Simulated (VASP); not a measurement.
# AlRh (Pm-3m) in VASP: notebook

Runs on AlRh. Level: PBEsol. Tasks: relaxation of cell and atoms, single point.

Everything below comes from runs of VASP 6.6.1. Logs are shortened: lines on timing, memory, paths and dates and some standing lists are left out, and cuts for length are marked.

## Step 1: The cell of the first run

The structure is cubic, space group Pm-3m (No. 221). Conventional cell: a = 2.977 Å, b = 2.977 Å, c = 2.977 Å, α = 90.00°, β = 90.00°, γ = 90.00°. Al (site symmetry m-3m) has 8 Rh at 2.58 Å and 6 Al at 2.98 Å within 3.4 Å. Within 3.4 Å of Rh (site symmetry m-3m) lie 8 Al at 2.58 Å and 6 Rh at 2.98 Å.

## Step 2: Relaxation of cell and atoms, PBEsol

INCAR reads:

```
PREC = Accurate
ENCUT = 600
EDIFF = 1E-7
ISMEAR = -1
SIGMA = 0.08
LREAL = False
LASPH = True
NELM = 100
ALGO = Normal
ISIF = 3
LWAVE = False
LCHARG = False
GGA = PS
IBRION = 2
NSW = 100
EDIFFG = -0.002
```

KPOINTS reads:

```
regular mesh
0
Gamma
  16 16 16
```

POSCAR reads:

```
AlRh
1.0
    2.9773224700      0.0000000000      0.0000000000
    0.0000000000      2.9773224700      0.0000000000
    0.0000000000      0.0000000000      2.9773224700
Al Rh
1 1
Direct
    0.0000000000      0.0000000000      0.0000000000
    0.5000000000      0.5000000000      0.5000000000
```

Potentials or basis: VASP PAW PBE potentials, release 64 (Al, Rh_pv).

The run is started by

```sh
$ cat potpaw_PBE.64/Al/POTCAR potpaw_PBE.64/Rh_pv/POTCAR > POTCAR
$ mpirun -np 1 vasp_std > vasp.out
```

OUTCAR:

```text
PREC = Accurate
   ENCUT = 600
   EDIFF = 1E-7
   ISMEAR = -1
   LREAL = False
   LASPH = True
   NELM = 100
   ISIF = 3
   GGA = PS
   IBRION = 2
   NSW = 100
   EDIFFG = -0.002

 ion  position               nearest neighbor table
   1  0.000  0.000  0.000-   2 2.58   2 2.58   2 2.58   2 2.58   2 2.58   2 2.58   2 2.58   2 2.58

   2  0.500  0.500  0.500-   1 2.58   1 2.58   1 2.58   1 2.58   1 2.58   1 2.58   1 2.58   1 2.58

  LATTYP: Found a simple cubic cell.
 ALAT       =     2.9773224700

  Lattice vectors:

 A1 = (   2.9773224700,   0.0000000000,   0.0000000000)
 A2 = (   0.0000000000,   2.9773224700,   0.0000000000)
 A3 = (   0.0000000000,   0.0000000000,   2.9773224700)

Analysis of symmetry for initial positions (statically):
=====================================================================
 Subroutine PRICEL returns:
 Original cell was already a primitive cell.

 Routine SETGRP: Setting up the symmetry group for a
 simple cubic supercell.

 Subroutine GETGRP returns: Found 48 space group operations
 (whereof 48 operations were pure point group operations)
 out of a pool of 48 trial point group operations.

The static configuration has the point symmetry O_h .

Analysis of symmetry for dynamics (positions and initial velocities):
=====================================================================
 Subroutine PRICEL returns:
 Original cell was already a primitive cell.

 Routine SETGRP: Setting up the symmetry group for a
 simple cubic supercell.

 Subroutine GETGRP returns: Found 48 space group operations
 (whereof 48 operations were pure point group operations)
 out of a pool of 48 trial point group operations.

The dynamic configuration has the point symmetry O_h .

 Subroutine INISYM returns: Found 48 space group operations
 (whereof 48 operations are pure point group operations),
 and found     1 'primitive' translations

----------------------------------------------------------------------------------------

                                     Primitive cell

  volume of cell :      26.3923

  direct lattice vectors                    reciprocal lattice vectors
     2.977322470  0.000000000  0.000000000     0.335872251  0.000000000  0.000000000
     0.000000000  2.977322470  0.000000000     0.000000000  0.335872251  0.000000000
     0.000000000  0.000000000  2.977322470     0.000000000  0.000000000  0.335872251

  length of vectors
     2.977322470  2.977322470  2.977322470     0.335872251  0.335872251  0.335872251

  position of ions in fractional coordinates (direct lattice)
     0.000000000  0.000000000  0.000000000
     0.500000000  0.500000000  0.500000000

  ion indices of the primitive-cell ions
   primitive index   ion index
                 1           1
                 2           2

----------------------------------------------------------------------------------------

 KPOINTS: regular mesh

Automatic generation of k-mesh.
 Grid dimensions read from file:
 generate k-points for:   16   16   16

 Generating k-lattice:

  Cartesian coordinates                     Fractional coordinates (reciprocal lattice)
     0.020992016  0.000000000  0.000000000     0.062500000  0.000000000  0.000000000
     0.000000000  0.020992016  0.000000000     0.000000000  0.062500000  0.000000000
     0.000000000  0.000000000  0.020992016     0.000000000  0.000000000  0.062500000

  Length of vectors
     0.020992016  0.020992016  0.020992016

  Shift w.r.t. Gamma in fractional coordinates (k-lattice)
     0.000000000  0.000000000  0.000000000

 Subroutine IBZKPT returns following result:
 ===========================================

 Found    165 irreducible k-points:

 Following reciprocal coordinates:
            Coordinates               Weight
  0.000000  0.000000  0.000000      1.000000
  0.062500  0.000000  0.000000      6.000000
  0.125000  0.000000  0.000000      6.000000
  0.187500  0.000000  0.000000      6.000000
  0.250000  0.000000  0.000000      6.000000
  0.312500  0.000000  0.000000      6.000000
[... 16 lines left out ...]
  0.437500  0.125000  0.000000     24.000000
  0.500000  0.125000  0.000000     12.000000
 [... further k-points ...]
   k-points           NKPTS =    165   k-points in BZ     NKDIM =    165   number of bands    NBANDS=     13
   number of dos      NEDOS =    301   number of ions     NIONS =      2
   total plane-waves  NPLWV =  13824
   dimension x,y,z NGX =    24 NGY =   24 NGZ =   24
   dimension x,y,z NGXF=    48 NGYF=   48 NGZF=   48
   ions per type =               1   1
   NGX,Y,Z   is equivalent  to a cutoff of  13.40, 13.40, 13.40 a.u.
   NGXF,Y,Z  is equivalent  to a cutoff of  26.80, 26.80, 26.80 a.u.
 SYSTEM =  unknown system
   PREC   = accura    normal or accurate (medium, high low for compatibility)
   ISTART =      0    job   : 0-new  1-cont  2-samecut
   ICHARG =      2    charge: 1-file 2-atom 10-const
   ISPIN  =      1    spin polarized calculation?
   LNONCOLLINEAR =      F non collinear calculations
   LSORBIT =      F    spin-orbit coupling
   LASPH  =      T    aspherical Exc in radial PAW
   ENCUT  =  600.0 eV  44.10 Ry    6.64 a.u.   5.95  5.95  5.95*2*pi/ulx,y,z
   NELM   =    100;   NELMIN=  2; NELMDL= -5     # of ELM steps
   EDIFF  = 0.1E-06   stopping-criterion for ELM
   LREAL  =      F    real-space projection
   EDIFFG = -.2E-02   stopping-criterion for IOM
   NSW    =    100    number of steps for IOM
   IBRION =      2    ionic relax: 0-MD 1-quasi-New 2-CG
   NFREE  =      1    steps in history (QN), initial steepest desc. (CG)
   ISIF   =      3    stress and relaxation
   ISYM   =      2    0-nonsym 1-usesym 2-fastsym
   POTIM  = 0.5000    time-step for ionic-motion
   TEBEG  =    0.0;   TEEND  =   0.0 temperature during run
   PSTRESS=    0.0 pullay stress
   NELECT =      18.0000    total number of electrons
   NUPDOWN=      -1.0000    fix difference up-down
   EMIN   =  10.00;   EMAX   =-10.00  energy-range for DOS
   EFERMI =   0.00;   METHOD = LEGACY
   ISMEAR =    -1;   SIGMA  =   0.08  broadening in eV -4-tet -1-fermi 0-gaus
   EFERMI_NEDOS =   21; number of points for ismear=-14 and -15
   IALGO  =     38    algorithm
   IMIX   =      4    mixing-type and parameters
     AMIX     =   0.40;   BMIX     =  1.00
     AMIX_MAG =   1.60;   BMIX_MAG =  1.00
  volume/ion in A,a.u.               =      13.20        89.05
  Fermi-wavevector in a.u.,A,eV,Ry     =   1.441030  2.723152 28.253429  2.076568
  Thomas-Fermi vector in A             =   2.559708
   LORBIT       =      0    0 simple, 1 ext, 2 COOP (PROOUT), +10 PAW based schemes
   GGA     = PS    functional components
   LHFCALC =     F    Hartree Fock is set to
   AEXX    =    0.0000 exact exchange contribution
   IVDW    =     0    specifies the selected vdW correction
   LEPSILON=     F    determine dielectric tensor
   LRPA    =     F    only Hartree local field effects (RPA)
 conjugate gradient relaxation of ions
 non-spin polarized calculation
  energy-cutoff  :      600.00
  volume of cell :       26.39
 maximum number of plane-waves:       912
 NGX is ok and might be reduce to    24
   NGX = 11   NGY = 11   NGZ = 11

--------------------------------------- Ionic step        1  -------------------------------------------

 number of electron      17.9999996 magnetization

 Free energy of the ion-electron system (eV)
  ---------------------------------------------------
  ext. energy  EPLUGINS =         0.00000000
  ---------------------------------------------------
  free energy    TOTEN  =       -14.41566572 eV

  energy without entropy =      -14.40410339  energy(sigma->0) =      -14.40988455

------------------------ aborting loop because EDIFF is reached ----------------------------------------

  FORCE on cell =-STRESS in cart. coord.  units (eV):
  Direction    XX          YY          ZZ          XY          YZ          ZX
  --------------------------------------------------------------------------------------
  -------------------------------------------------------------------------------------
  Total       -0.1693949     -0.1693949     -0.1693949      0.0000000      0.0000000     -0.0000000
  in kB      -10.2833199    -10.2833199    -10.2833199      0.0000000      0.0000000     -0.0000000
  external PRESSURE =     -10.2833199 kB  Pullay stress =       0.0000000 kB
[... 57 lines left out ...]
  energy  without entropy=      -14.4038350707  energy(sigma->0) =      -14.40948216

--------------------------------------- Ionic step        3  -------------------------------------------

 number of electron      17.9999997 magnetization

 Free energy of the ion-electron system (eV)
  ---------------------------------------------------
  ext. energy  EPLUGINS =         0.00000000
  ---------------------------------------------------
  free energy    TOTEN  =       -14.41608379 eV

  energy without entropy =      -14.40462989  energy(sigma->0) =      -14.41035684

 E-fermi :  11.6486     XC(G=0): -12.7919

 val. band max:       11.6455431736   @ k =   0.5000   0.3750   0.2500
 cond. band min:      11.6575817623   @ k =   0.5000   0.4375   0.1875
 fundamental gap:      0.0120385887
 Fermi energy:        11.6485778001

 k-point     1 :       0.0000    0.0000    0.0000
  band No.  band energies     occupation
      1     -35.0628      2.00000
      2     -35.0628      2.00000
      3     -35.0628      2.00000
      4       0.7291      2.00000
      5       6.6073      2.00000
      6       6.6073      2.00000
      7       9.9209      2.00000
      8       9.9209      2.00000
      9       9.9209      2.00000
     10      16.6864      0.00000
     11      16.6864      0.00000
     12      16.6864      0.00000
     13      21.2419      0.00000
[... 353 lines left out ...]
 k-point    24 :       0.5000    0.1250    0.0000
  band No.  band energies     occupation
      1     -35.2124      2.00000
      2     -35.0717      2.00000
      3     -35.0481      2.00000
      4       4.8358      2.00000
      5       4.8872      2.00000
      6       7.4604      2.00000
      7       8.4375      2.00000
      8       8.4465      2.00000
      9       9.8938      2.00000
     10      11.9080      0.07513
     11      18.1977      0.00000
     12      20.0624      0.00000
     13      22.1353      0.00000

 [... further k-points ...]
[... 5 lines left out ...]
  --------------------------------------------------------------------------------------
  -------------------------------------------------------------------------------------
  Total        0.0006033      0.0006033      0.0006033      0.0000000      0.0000000     -0.0000000
  in kB        0.0368024      0.0368024      0.0368024      0.0000000      0.0000000     -0.0000000
  external PRESSURE =       0.0368024 kB  Pullay stress =       0.0000000 kB
[... 17 lines left out ...]
  FREE ENERGIE OF THE ION-ELECTRON SYSTEM (eV)
  ---------------------------------------------------
  free  energy   TOTEN  =       -14.4160837879 eV

  energy  without entropy=      -14.4046298887  energy(sigma->0) =      -14.41035684

 reached required accuracy - stopping structural energy minimisation
```

Wall time 70 s (1 thread of Intel Xeon Platinum 8259CL at 2.50GHz (Skylake/Cascade Lake), shared host); peak memory 0.2 GiB.

Results:

* Free energy: -14.4161 eV
* Relaxed volume: 13.13 Å³/atom
* Relaxed cell: a = 2.972 Å, b = 2.972 Å, c = 2.972 Å, α = 90.00°, β = 90.00°, γ = 90.00°
* Space group after relaxing (to 0.1 Å): Pm-3m (No. 221)
* Energy gained by relaxing: 0.2 meV/atom
* Ionic steps: 3
* Pressure after relaxing: 0.0 GPa
* Band gap on the k mesh: zero (bands 9 and 10 overlap by 2.55 eV)

Step by step:
```tsv
step	energy change (eV)	largest force (eV/Å)	pressure (GPa)	volume (Å³)
1	0.0000	0.0000	-1.03	26.39
2	0.0005	0.0000	1.60	26.07
3	-0.0004	0.0000	0.00	26.26
```

Final structure:
```xyz
2
Lattice="2.9725 0.0000 0.0000 0.0000 2.9725 0.0000 0.0000 0.0000 2.9725" Properties=species:S:1:pos:R:3 pbc="T T T"
Al    0.0000    0.0000    0.0000
Rh    1.4862    1.4862    1.4862
```

Caveat: the PAW data sets were made with another functional, which shifts forces and pressure a little.

[end of part 1 of 2]

The gap in the log of VASP goes by the Fermi energy; the results here count the filled bands.